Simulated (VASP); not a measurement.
# Vibrations of GaP: a test of the settings, part 3 of 3

How far do the zone-centre frequencies of GaP depend on the numerical settings? The starting structure is a computed structure from the Materials Project.

VASP 6.6.1.

Results so far: reference B1 (2) 375.2 cm⁻¹; a 5×5×3 mesh B1 (2) 372.4 cm⁻¹; a cutoff of 280 eV B1 (2) 375.7 cm⁻¹.

### Step 5. Modes with a 12×12×8 mesh

Level of this step: LDA; plane waves and PAW (Ga_d, P) (VASP).

Against step 2 the input has a 12×12×8 mesh.

Contents of INCAR:

```
SYSTEM = GaP
PREC = Accurate
ENCUT = 450
EDIFF = 1E-08
NELM = 100
ISMEAR = 0
SIGMA = 0.03
LREAL = .FALSE.
ALGO = Normal
GGA = CA
NBANDS = 24
LORBIT = 11
LWAVE = .FALSE.
LCHARG = .FALSE.
KPAR = 8
IBRION = 8
LEPSILON = .TRUE.
LPEAD = .TRUE.
ISIF = 2
```

Contents of POSCAR:

```
GaP
1.0
    3.7990788790      0.0000000000      0.0000000000
   -1.8995394395      3.2900988203      0.0000000000
    0.0000000000      0.0000000000      6.2664566905
Ga P
2 2
Direct
    0.3333333333      0.6666666667      0.0001122826
    0.6666666667      0.3333333333      0.5001122826
    0.3333333333      0.6666666667      0.3738877174
    0.6666666667      0.3333333333      0.8738877174
```

Contents of KPOINTS:

```
Automatic mesh
0
Gamma
12 12 8
0 0 0
```

PAW data sets: Ga_d and P (LDA family, release 64).

Run with:

```sh
mpirun -np 8 vasp_std
```

The log of the run:

```text
[... set-up lines as in an earlier step ...]
 entering main loop
       N       E                     dE             d eps       ncg     rms          rms(c)
DAV:   1     0.227260885050E+03    0.22726E+03   -0.16269E+04  4656   0.206E+03
DAV:   2     0.348630681716E+01   -0.22377E+03   -0.21722E+03  4984   0.444E+02
DAV:   3    -0.208402362159E+02   -0.24327E+02   -0.24149E+02  5672   0.118E+02
DAV:   4    -0.215256921161E+02   -0.68546E+00   -0.68487E+00  5680   0.219E+01
[...]
DAV:  17    -0.208708936322E+02    0.34130E-07   -0.46407E-08  4808   0.111E-03    0.850E-04
DAV:  18    -0.208708936225E+02    0.97280E-08   -0.26145E-07  6648   0.565E-03    0.223E-03
DAV:  19    -0.208708936154E+02    0.70740E-08   -0.25814E-08  3856   0.150E-03
   1 F= -.20870894E+02 E0= -.20870894E+02  d E =-.149259E-21
 Linear response reoptimize wavefunctions to high precision
DAV:   1    -0.208708936115E+02    0.39345E-08   -0.12961E-08  4760   0.562E-04
DAV:   2    -0.208708936116E+02   -0.70941E-10   -0.69240E-10  2688   0.201E-04
 Linear response to external field (no local field effect), progress :
[...]
RMM:  16    -0.481873739863E-01   -0.64274E-07   -0.22909E-09 28972   0.369E-06    0.394E-08
 first order change of Fermi-energy  -0.16595E-04
 force on displaced ion       3 direction 1 : -10.662  -0.000   0.000
 Born effective charge ion    3 direction 1 :  -1.942  -0.000  -0.000
 Linear response progress:
  Degree of freedom:   4/  4
       N       E                     dE             d eps       ncg     rms          rms(c)
RMM:   1    -0.697538602126E-01   -0.69754E-01   -0.21420E-02 17072   0.175E+00
RMM:   2    -0.601837525671E-01    0.95701E-02   -0.13785E-02 10798   0.882E-01    0.115E-01
RMM:   3    -0.599663062814E-01    0.21745E-03   -0.16165E-03 10968   0.376E-01    0.571E-02
RMM:   4    -0.600721462965E-01   -0.10584E-03   -0.67766E-04 12409   0.126E-01    0.192E-02
[...]
RMM:  16    -0.600939364856E-01    0.53960E-07   -0.17025E-07 10736   0.689E-06    0.244E-07
RMM:  17    -0.600940138687E-01   -0.77383E-07   -0.80251E-08  9049   0.466E-06    0.108E-07
RMM:  18    -0.600939187267E-01    0.95142E-07   -0.32374E-08  7047   0.379E-06    0.553E-08
 first order change of Fermi-energy  -0.74342E+01
 force on displaced ion       3 direction 3 :   0.000  -0.000 -13.084
 Born effective charge ion    3 direction 3 :   0.000  -0.000  -2.112
 Born effective charges drift removed
 Linear response finished
```

The job ended after 6.5 min (8 MPI ranks of Intel Xeon 6975P-C (Granite Rapids), shared host; peak memory 15 GiB).

OUTCAR, selected parts (step 5):

```text
  Total        0.0001097      0.0001097      0.0087097      0.0000000      0.0000000     -0.0000000
  in kB        0.0022440      0.0022440      0.1781577      0.0000000      0.0000000     -0.0000000
  external PRESSURE =       0.0608819 kB  Pullay stress =       0.0000000 kB

 POSITION                                       TOTAL-FORCE (eV/Angst)
 -----------------------------------------------------------------------------------
     -0.00000      2.19340      0.00070        -0.000000      0.000000      0.001239
      1.89954      1.09670      3.13393         0.000000      0.000000      0.001239
     -0.00000      2.19340      2.34295        -0.000000      0.000000     -0.001239
      1.89954      1.09670      5.47618        -0.000000     -0.000000     -0.001239
 -----------------------------------------------------------------------------------
    total drift:                                0.000000      0.000000      0.000060

 MACROSCOPIC STATIC DIELECTRIC TENSOR (including local field effects in DFT)
 ------------------------------------------------------
          10.181745     0.000000     0.000000
           0.000000    10.181745     0.000000
           0.000000     0.000000    10.640830
 ------------------------------------------------------

 MACROSCOPIC STATIC DIELECTRIC TENSOR IONIC CONTRIBUTION
 ------------------------------------------------------
           1.649683    -0.000000     0.000000
          -0.000000     1.649683    -0.000000
           0.000000    -0.000000     1.993561
 ------------------------------------------------------

[... 1 part as in an earlier step ...]

[... 1 further part left out ...]
```

With a 12×12×8 mesh the modes are at the top B1 (2) 374.9, E1 366.0 cm⁻¹, at the bottom B1 (1) 232.5, E2 (1) 75.9 cm⁻¹, with 2 more of the listed ones between; the largest shift is -0.3 cm⁻¹, in B1 (2), from the reference.

### Step 6. Modes with finite displacements

Against step 2 the input has IBRION = 6, NFREE = 2, POTIM = 0.015, no LEPSILON and no LPEAD (also changed: NSW).

INCAR, as its differences from that of step 5:

```diff
@@ -15,5 +15,6 @@
 KPAR = 8
-IBRION = 8
-LEPSILON = .TRUE.
-LPEAD = .TRUE.
+IBRION = 6
+NFREE = 2
+POTIM = 0.015
+NSW = 1
 ISIF = 2
```

POSCAR is that of step 5.

Contents of KPOINTS:

```
Automatic mesh
0
Gamma
10 10 6
0 0 0
```

Run with:

```sh
mpirun -np 8 vasp_std
```

The log of the run:

```text
[... set-up lines as in an earlier step ...]
 entering main loop
       N       E                     dE             d eps       ncg     rms          rms(c)
[... 18 cycles as in an earlier step ...]
   1 F= -.20870473E+02 E0= -.20870473E+02  d E =-.554449E-20
[... from here on, the cycles between the ionic steps are left out ...]
   2 F= -.20869322E+02 E0= -.20869322E+02  d E =-.214192E-18
   3 F= -.20869322E+02 E0= -.20869322E+02  d E =-.213479E-18
   4 F= -.20869099E+02 E0= -.20869099E+02  d E =-.211540E-16
   5 F= -.20869101E+02 E0= -.20869101E+02  d E =-.876852E-11
   6 F= -.20869275E+02 E0= -.20869275E+02  d E =-.771450E-20
   7 F= -.20869275E+02 E0= -.20869275E+02  d E =-.770352E-20
   8 F= -.20869007E+02 E0= -.20869007E+02  d E =-.363165E-11
   9 F= -.20869005E+02 E0= -.20869005E+02  d E =-.668770E-17
 Finite differences progress:
  Degree of freedom:   4/  4
  Displacement:        2/  2
  Total:               8/  8
```

It took 1.8 min on 8 MPI ranks; peak memory 5.6 GiB; 12 min of CPU time.

Parts of OUTCAR (step 6):

```text
  Total       -0.0714207     -0.0714207      0.1423885     -0.0000000     -0.0000000      0.0000000
  in kB       -1.4609160     -1.4609160      2.9125682     -0.0000000     -0.0000000      0.0000000
  external PRESSURE =      -0.0030880 kB  Pullay stress =       0.0000000 kB

 POSITION                                       TOTAL-FORCE (eV/Angst)
 -----------------------------------------------------------------------------------
     -0.00000      2.19340      0.00070        -0.000000      0.000000     -0.095231
      1.89954      1.09670      3.13393         0.000000      0.000000     -0.061422
     -0.00000      2.19340      2.32795        -0.000000     -0.000000      0.198429
      1.89954      1.09670      5.47618         0.000000      0.000000     -0.041777
 -----------------------------------------------------------------------------------
    total drift:                                0.000000      0.000000      0.000052

  FREE ENERGIE OF THE ION-ELECTRON SYSTEM (eV)
  ---------------------------------------------------
  free  energy   TOTEN  =       -20.8690046307 eV

  energy  without entropy=      -20.8690046307  energy(sigma->0) =      -20.86900463

[... 2 parts as in an earlier step ...]

[... 1 further part left out ...]
[key lines of the parts left out:]
E-fermi :   5.1350
```

The last energy, forces and stress in OUTCAR belong to the last displaced cell, not to that of POSCAR.

With finite displacements the modes are at the top B1 (2) 374.3, E1 365.7 cm⁻¹, at the bottom B1 (1) 232.7, E2 (1) 75.8 cm⁻¹, with 2 more of the listed ones between; the largest shift is -0.9 cm⁻¹, in B1 (2), from the reference.

### Step 7. All runs side by side

```csv
run,B1 (2),E1,A1,E2 (2),B1 (1),E2 (1),method,core minutes
reference,375.2,366.2,362.3,356.8,232.5,75.9,perturbation theory,28.3
a 5×5×3 mesh,372.4,367.0,362.7,356.2,232.9,74.5,perturbation theory,7.6
a cutoff of 280 eV,375.7,366.5,362.3,357.1,232.3,77.6,perturbation theory,14.1
a 12×12×8 mesh,374.9,366.0,362.2,356.8,232.5,75.9,perturbation theory,51.9
finite displacements,374.3,365.7,362.4,356.8,232.7,75.8,finite displacements,14.0
```

Modes are in cm⁻¹, degenerate ones as one, matched between runs by symmetry and order. A number in brackets counts the listed modes of one symmetry from the lowest. The symmetry labels come from an automatic analysis and can be wrong where levels nearly coincide. Core minutes are wall time times ranks of the run shown, on a shared host.

### Step 8. Results

```yaml
b1_2_reference: 375.2 cm⁻¹
e2_1_reference: 75.9 cm⁻¹
b1_2_a_5x5x3_mesh: 372.4 cm⁻¹
e2_1_a_5x5x3_mesh: 74.5 cm⁻¹
b1_2_a_cutoff_of_280_ev: 375.7 cm⁻¹
e2_1_a_cutoff_of_280_ev: 77.6 cm⁻¹
b1_2_a_12x12x8_mesh: 374.9 cm⁻¹
e2_1_a_12x12x8_mesh: 75.9 cm⁻¹
b1_2_finite_displacements: 374.3 cm⁻¹
e2_1_finite_displacements: 75.8 cm⁻¹
```

**Reading.** The largest change comes with a 5×5×3 mesh: -2.8 cm⁻¹ in B1 (2). On finer settings the modes change by up to -0.3 cm⁻¹ in B1 (2) with a 12×12×8 mesh. Other changes move the modes by more: -2.8 cm⁻¹ in B1 (2) with a 5×5×3 mesh, +1.7 cm⁻¹ in E2 (1) with a cutoff of 280 eV and -0.9 cm⁻¹ in B1 (2) with finite displacements. The dielectric constants and Born charges in the logs aren't compared here; at a small gap they can be far off, and in a run without a gap they mean nothing. The frequencies are harmonic, and the splitting of polar modes by their long-range field is left out. Further runs on this material are not shown.

[Lines on the potential files, build, host, timing and source positions are cut from VASP's logs without a mark.]

[Logs are printed without paths, hosts, clocks, repeated set-up lines and the standing remarks that a program may print on its own settings, such as how far it seeks lower states.]

[Hosts, paths, dates, database ids (printed as entryN), source tags and the programs' standing remarks are cut or masked in the printed files.]
